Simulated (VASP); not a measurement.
# Ti3In (Fm-3m) in VASP: single point with r2SCAN

Aim: the single point of Ti3In with r2SCAN.

Everything below comes from runs of VASP 6.6.1. Logs are shortened: lines on timing, memory, paths and dates and some standing lists are left out, and cuts for length are marked.

## Step 1: Starting point

The structure is cubic, space group Fm-3m (No. 225). The conventional cell has a = 6.642 Å, b = 6.642 Å, c = 6.642 Å, α = 90.00°, β = 90.00°, γ = 90.00°. Ti (site symmetry -43m) has 4 In at 2.88 Å and 4 Ti at 2.88 Å as nearest neighbours. Ti (site symmetry m-3m) is surrounded by 8 Ti at 2.88 Å. In (site symmetry m-3m) has 8 Ti at 2.88 Å as nearest neighbours.

The cell comes from a database or a generator and needn't be the stable form of this composition.

## Step 2: Single point, r2SCAN

The input, POSCAR:

```
Ti3In
1.0
    0.0000000000      3.3210580000      3.3210580000
    3.3210580000      0.0000000000      3.3210580000
    3.3210580000      3.3210580000      0.0000000000
Ti In
3 1
Direct
    0.7500000000      0.7500000000      0.7500000000
    0.0000000000      0.0000000000      0.0000000000
    0.2500000000      0.2500000000      0.2500000000
    0.5000000000      0.5000000000      0.5000000000
```

The input, INCAR.step1:

```
PREC     = Accurate       # precision mode
ENCUT    = 520            # plane-wave cutoff, eV
ISMEAR   = -1             # smearing method
SIGMA    = 0.1            # smearing width, eV
LREAL    = False          # projectors in reciprocal space
LASPH    = True           # aspherical terms in the spheres
NELM     = 80             # most SCF steps
NBANDS   = 32             # bands
GGA      = PE             # functional
ALGO     = Normal         # electronic algorithm
EDIFF    = 1E-4           # SCF threshold, eV
LWAVE    = True           # write WAVECAR
LCHARG   = False          # write CHGCAR
```

The input, INCAR.step2:

```
PREC     = Accurate       # precision mode
ENCUT    = 520            # plane-wave cutoff, eV
EDIFF    = 1E-6           # SCF threshold, eV
ISMEAR   = -1             # smearing method
SIGMA    = 0.1            # smearing width, eV
LREAL    = False          # projectors in reciprocal space
LASPH    = True           # aspherical terms in the spheres
NELM     = 80             # most SCF steps
ALGO     = Normal         # electronic algorithm
ISIF     = 2              # what is computed and relaxed
LWAVE    = False          # write WAVECAR
LCHARG   = False          # write CHGCAR
METAGGA  = R2SCAN         # meta-GGA
LMIXTAU  = True         
NBANDS   = 32             # bands
ISTART   = 1
```

The input, KPOINTS:

```
Automatic mesh
0
Gamma
  6 6 6
```

Potentials or basis: VASP PAW PBE potentials, release 64 (Ti_sv, In_d).

Run with:

```
cat potpaw_PBE.64/Ti_sv/POTCAR potpaw_PBE.64/In_d/POTCAR > POTCAR
cp INCAR.step1 INCAR
mpirun -np 1 vasp_std > vasp.out
cp INCAR.step2 INCAR
mpirun -np 1 vasp_std > vasp.out
```

OUTCAR:

```text
PREC = Accurate
   ENCUT = 520
   EDIFF = 1E-6
   ISMEAR = -1
   LREAL = False
   LASPH = True
   NELM = 80
   ISIF = 2
   METAGGA = R2SCAN
   ISTART = 1

 ion  position               nearest neighbor table
   1  0.750  0.750  0.750-   4 2.88   4 2.88   4 2.88   2 2.88   2 2.88   2 2.88   4 2.88   2 2.88

   2  0.000  0.000  0.000-   1 2.88   1 2.88   1 2.88   3 2.88   3 2.88   3 2.88   3 2.88   1 2.88
                             4 3.32   4 3.32   4 3.32   4 3.32   4 3.32   4 3.32
   3  0.250  0.250  0.250-   2 2.88   2 2.88   2 2.88   4 2.88   4 2.88   4 2.88   4 2.88   2 2.88

   4  0.500  0.500  0.500-   3 2.88   3 2.88   3 2.88   1 2.88   1 2.88   1 2.88   3 2.88   1 2.88
                             2 3.32   2 3.32   2 3.32   2 3.32   2 3.32   2 3.32

  LATTYP: Found a face centered cubic cell.
 ALAT       =     6.6421160000

  Lattice vectors:

 A1 = (   0.0000000000,   3.3210580000,   3.3210580000)
 A2 = (   3.3210580000,   0.0000000000,   3.3210580000)
 A3 = (   3.3210580000,   3.3210580000,   0.0000000000)

Analysis of symmetry for initial positions (statically):
=====================================================================
 Subroutine PRICEL returns:
 Original cell was already a primitive cell.

 Routine SETGRP: Setting up the symmetry group for a
 face centered cubic supercell.

 Subroutine GETGRP returns: Found 48 space group operations
[... 9 lines left out ...]

 Routine SETGRP: Setting up the symmetry group for a
 face centered cubic supercell.

 Subroutine GETGRP returns: Found 48 space group operations
[... 11 lines left out ...]
                                     Primitive cell

  volume of cell :      73.2587

  direct lattice vectors                    reciprocal lattice vectors
     0.000000000  3.321058000  3.321058000    -0.150554432  0.150554432  0.150554432
     3.321058000  0.000000000  3.321058000     0.150554432 -0.150554432  0.150554432
     3.321058000  3.321058000  0.000000000     0.150554432  0.150554432 -0.150554432

  length of vectors
     4.696685265  4.696685265  4.696685265     0.260767925  0.260767925  0.260767925

  position of ions in fractional coordinates (direct lattice)
     0.750000000  0.750000000  0.750000000
     0.000000000  0.000000000  0.000000000
     0.250000000  0.250000000  0.250000000
     0.500000000  0.500000000  0.500000000

  ion indices of the primitive-cell ions
   primitive index   ion index
                 1           1
                 2           2
                 3           3
                 4           4

----------------------------------------------------------------------------------------

 KPOINTS: Automatic mesh

Automatic generation of k-mesh.
 Grid dimensions read from file:
 generate k-points for:    6    6    6

 Generating k-lattice:

  Cartesian coordinates                     Fractional coordinates (reciprocal lattice)
    -0.025092405  0.025092405  0.025092405     0.166666667  0.000000000  0.000000000
     0.025092405 -0.025092405  0.025092405     0.000000000  0.166666667  0.000000000
     0.025092405  0.025092405 -0.025092405     0.000000000  0.000000000  0.166666667

  Length of vectors
     0.043461321  0.043461321  0.043461321

  Shift w.r.t. Gamma in fractional coordinates (k-lattice)
     0.000000000  0.000000000  0.000000000

 Subroutine IBZKPT returns following result:
 ===========================================

 Found     16 irreducible k-points:

 Following reciprocal coordinates:
            Coordinates               Weight
  0.000000  0.000000  0.000000      1.000000
  0.166667  0.000000  0.000000      8.000000
  0.333333  0.000000  0.000000      8.000000
  0.500000  0.000000  0.000000      4.000000
  0.166667  0.166667  0.000000      6.000000
  0.333333  0.166667  0.000000     24.000000
[... 8 lines left out ...]
 -0.333333  0.333333  0.166667     24.000000
 -0.333333  0.500000  0.166667     12.000000
   k-points           NKPTS =     16   k-points in BZ     NKDIM =     16   number of bands    NBANDS=     32
   number of dos      NEDOS =    301   number of ions     NIONS =      4
   total plane-waves  NPLWV =  46656
   dimension x,y,z NGX =    36 NGY =   36 NGZ =   36
   dimension x,y,z NGXF=    72 NGYF=   72 NGZF=   72
   ions per type =               3   1
   NGX,Y,Z   is equivalent  to a cutoff of  12.74, 12.74, 12.74 a.u.
   NGXF,Y,Z  is equivalent  to a cutoff of  25.49, 25.49, 25.49 a.u.
 SYSTEM =  unknown system
   PREC   = accura    normal or accurate (medium, high low for compatibility)
   ISTART =      1    job   : 0-new  1-cont  2-samecut
   ICHARG =      0    charge: 1-file 2-atom 10-const
   ISPIN  =      1    spin polarized calculation?
   LNONCOLLINEAR =      F non collinear calculations
   LSORBIT =      F    spin-orbit coupling
   LASPH  =      T    aspherical Exc in radial PAW
   ENCUT  =  520.0 eV  38.22 Ry    6.18 a.u.   8.73  8.73  8.73*2*pi/ulx,y,z
   NELM   =     80;   NELMIN=  2; NELMDL=  0     # of ELM steps
   EDIFF  = 0.1E-05   stopping-criterion for ELM
   LREAL  =      F    real-space projection
   EDIFFG = 0.1E-04   stopping-criterion for IOM
   NSW    =      0    number of steps for IOM
   IBRION =     -1    ionic relax: 0-MD 1-quasi-New 2-CG
   NFREE  =      0    steps in history (QN), initial steepest desc. (CG)
   ISIF   =      2    stress and relaxation
   ISYM   =      2    0-nonsym 1-usesym 2-fastsym
   POTIM  = 0.5000    time-step for ionic-motion
   TEBEG  =    0.0;   TEEND  =   0.0 temperature during run
   PSTRESS=    0.0 pullay stress
   NELECT =      49.0000    total number of electrons
   NUPDOWN=      -1.0000    fix difference up-down
   EMIN   =  10.00;   EMAX   =-10.00  energy-range for DOS
   EFERMI =   0.00;   METHOD = LEGACY
   ISMEAR =    -1;   SIGMA  =   0.10  broadening in eV -4-tet -1-fermi 0-gaus
   EFERMI_NEDOS =   21; number of points for ismear=-14 and -15
   IALGO  =     38    algorithm
   IMIX   =      4    mixing-type and parameters
     AMIX     =   0.40;   BMIX     =  1.00
     AMIX_MAG =   1.60;   BMIX_MAG =  1.00
  volume/ion in A,a.u.               =      18.31       123.59
  Fermi-wavevector in a.u.,A,eV,Ry     =   1.431706  2.705531 27.888964  2.049781
  Thomas-Fermi vector in A             =   2.551413
   LORBIT       =      0    0 simple, 1 ext, 2 COOP (PROOUT), +10 PAW based schemes
   METAGGA = R2SCAN    functional components
   LHFCALC =     F    Hartree Fock is set to
   AEXX    =    0.0000 exact exchange contribution
   IVDW    =     0    specifies the selected vdW correction
   LEPSILON=     F    determine dielectric tensor
   LRPA    =     F    only Hartree local field effects (RPA)
 non-spin polarized calculation
  energy-cutoff  :      520.00
  volume of cell :       73.26
 maximum number of plane-waves:      1994
   NGX = 17   NGY = 17   NGZ = 17

 number of electron      49.0000006 magnetization

 Free energy of the ion-electron system (eV)
  ---------------------------------------------------
  ext. energy  EPLUGINS =         0.00000000
  ---------------------------------------------------
  free energy    TOTEN  =       -61.74576206 eV

  energy without entropy =      -61.51676880  energy(sigma->0) =      -61.63126543

 E-fermi :   8.6255     XC(G=0): -12.4012

 val. band max:        8.6192094560   @ k =  -0.3333   0.1667   0.0000
 cond. band min:       8.6269541386   @ k =   0.0000   0.0000   0.0000
 fundamental gap:      0.0077446826
 Fermi energy:         8.6254827584

 k-point     1 :       0.0000    0.0000    0.0000
  band No.  band energies     occupation
      1     -50.5261      2.00000
      2     -50.4875      2.00000
      3     -50.1561      2.00000
      4     -25.7673      2.00000
      5     -25.7673      2.00000
      6     -25.7673      2.00000
[... 24 lines left out ...]
     31      11.4895      0.00000
     32      11.5327      0.00000

 k-point     2 :       0.1667    0.0000    0.0000
  band No.  band energies     occupation
      1     -50.5220      2.00000
      2     -50.4893      2.00000
      3     -50.1584      2.00000
      4     -25.7950      2.00000
      5     -25.7798      2.00000
      6     -25.7797      2.00000
[... 24 lines left out ...]
     31      11.4613      0.00000
     32      11.5507      0.00000

 k-point     3 :       0.3333    0.0000    0.0000
  band No.  band energies     occupation
      1     -50.5125      2.00000
      2     -50.4941      2.00000
      3     -50.1632      2.00000
      4     -25.7967      2.00000
      5     -25.7962      2.00000
      6     -25.7962      2.00000
[... 24 lines left out ...]
     31      11.3327      0.00000
     32      11.4699      0.00000

 k-point     4 :       0.5000    0.0000    0.0000
  band No.  band energies     occupation
      1     -50.5037      2.00000
      2     -50.5005      2.00000
      3     -50.1656      2.00000
      4     -25.8029      2.00000
      5     -25.8028      2.00000
      6     -25.7794      2.00000
[... 24 lines left out ...]
     31      11.2085      0.00000
     32      11.4344      0.00000

 k-point     5 :       0.1667    0.1667    0.0000
  band No.  band energies     occupation
      1     -50.5208      2.00000
      2     -50.4897      2.00000
      3     -50.1592      2.00000
      4     -25.8086      2.00000
      5     -25.8085      2.00000
      6     -25.7523      2.00000
[... 304 lines left out ...]
     31      11.1052      0.00000
     32      11.3079      0.00000

 k-point    14 :       0.5000    0.3333    0.1667
  band No.  band energies     occupation
      1     -50.5072      2.00000
      2     -50.4961      2.00000
      3     -50.1666      2.00000
      4     -25.8531      2.00000
      5     -25.8168      2.00000
      6     -25.7870      2.00000
[... 24 lines left out ...]
     31      11.3830      0.00000
     32      11.3970      0.00000

 k-point    15 :      -0.3333    0.3333    0.1667
  band No.  band energies     occupation
      1     -50.5012      2.00000
      2     -50.5004      2.00000
      3     -50.1683      2.00000
      4     -25.8631      2.00000
      5     -25.8010      2.00000
      6     -25.7850      2.00000
[... 24 lines left out ...]
     31      11.1188      0.00000
     32      11.2841      0.00000

 k-point    16 :      -0.3333    0.5000    0.1667
  band No.  band energies     occupation
      1     -50.5025      2.00000
      2     -50.4982      2.00000
      3     -50.1691      2.00000
      4     -25.8769      2.00000
      5     -25.8289      2.00000
      6     -25.7850      2.00000
[... 24 lines left out ...]
     31      11.0560      0.00000
     32      11.2401      0.00000

------------------------ aborting loop because EDIFF is reached ----------------------------------------

  FORCE on cell =-STRESS in cart. coord.  units (eV):
  Direction    XX          YY          ZZ          XY          YZ          ZX
  --------------------------------------------------------------------------------------
  -------------------------------------------------------------------------------------
  Total       -0.7670967     -0.7670967     -0.7670967      0.0000000      0.0000000      0.0000000
  in kB      -16.7764985    -16.7764985    -16.7764985      0.0000000      0.0000000      0.0000000
  external PRESSURE =     -16.7764985 kB  Pullay stress =       0.0000000 kB

 VOLUME and BASIS-vectors are now :
 -----------------------------------------------------------------------------
  energy-cutoff  :      520.00
  volume of cell :       73.26
      direct lattice vectors                 reciprocal lattice vectors
     0.000000000  3.321058000  3.321058000    -0.150554432  0.150554432  0.150554432
     3.321058000  0.000000000  3.321058000     0.150554432 -0.150554432  0.150554432
     3.321058000  3.321058000  0.000000000     0.150554432  0.150554432 -0.150554432

 POSITION                                       TOTAL-FORCE (eV/Angst)
 -----------------------------------------------------------------------------------
      4.98159      4.98159      4.98159        -0.000000     -0.000000     -0.000000
      0.00000      0.00000      0.00000        -0.000000     -0.000000     -0.000000
      1.66053      1.66053      1.66053         0.000000      0.000000      0.000000
      3.32106      3.32106      3.32106        -0.000000     -0.000000     -0.000000
 -----------------------------------------------------------------------------------
    total drift:                                0.000000      0.000000      0.000000

  FREE ENERGIE OF THE ION-ELECTRON SYSTEM (eV)
  ---------------------------------------------------
  free  energy   TOTEN  =       -61.7457620579 eV

  energy  without entropy=      -61.5167688022  energy(sigma->0) =      -61.63126543
```

Run time: 9.4 min. Hardware: 1 thread of Intel Xeon 6975P-C, shared host; peak memory 0.2 GiB.

What came out:

```yaml
Free_energy: -61.7458 eV
Pressure: -1.7 GPa
Band_gap_on_the_k_mesh: none (metal or under the smearing width)
```

Caveat: the PAW data sets were made with another functional, which shifts forces and pressure a little.
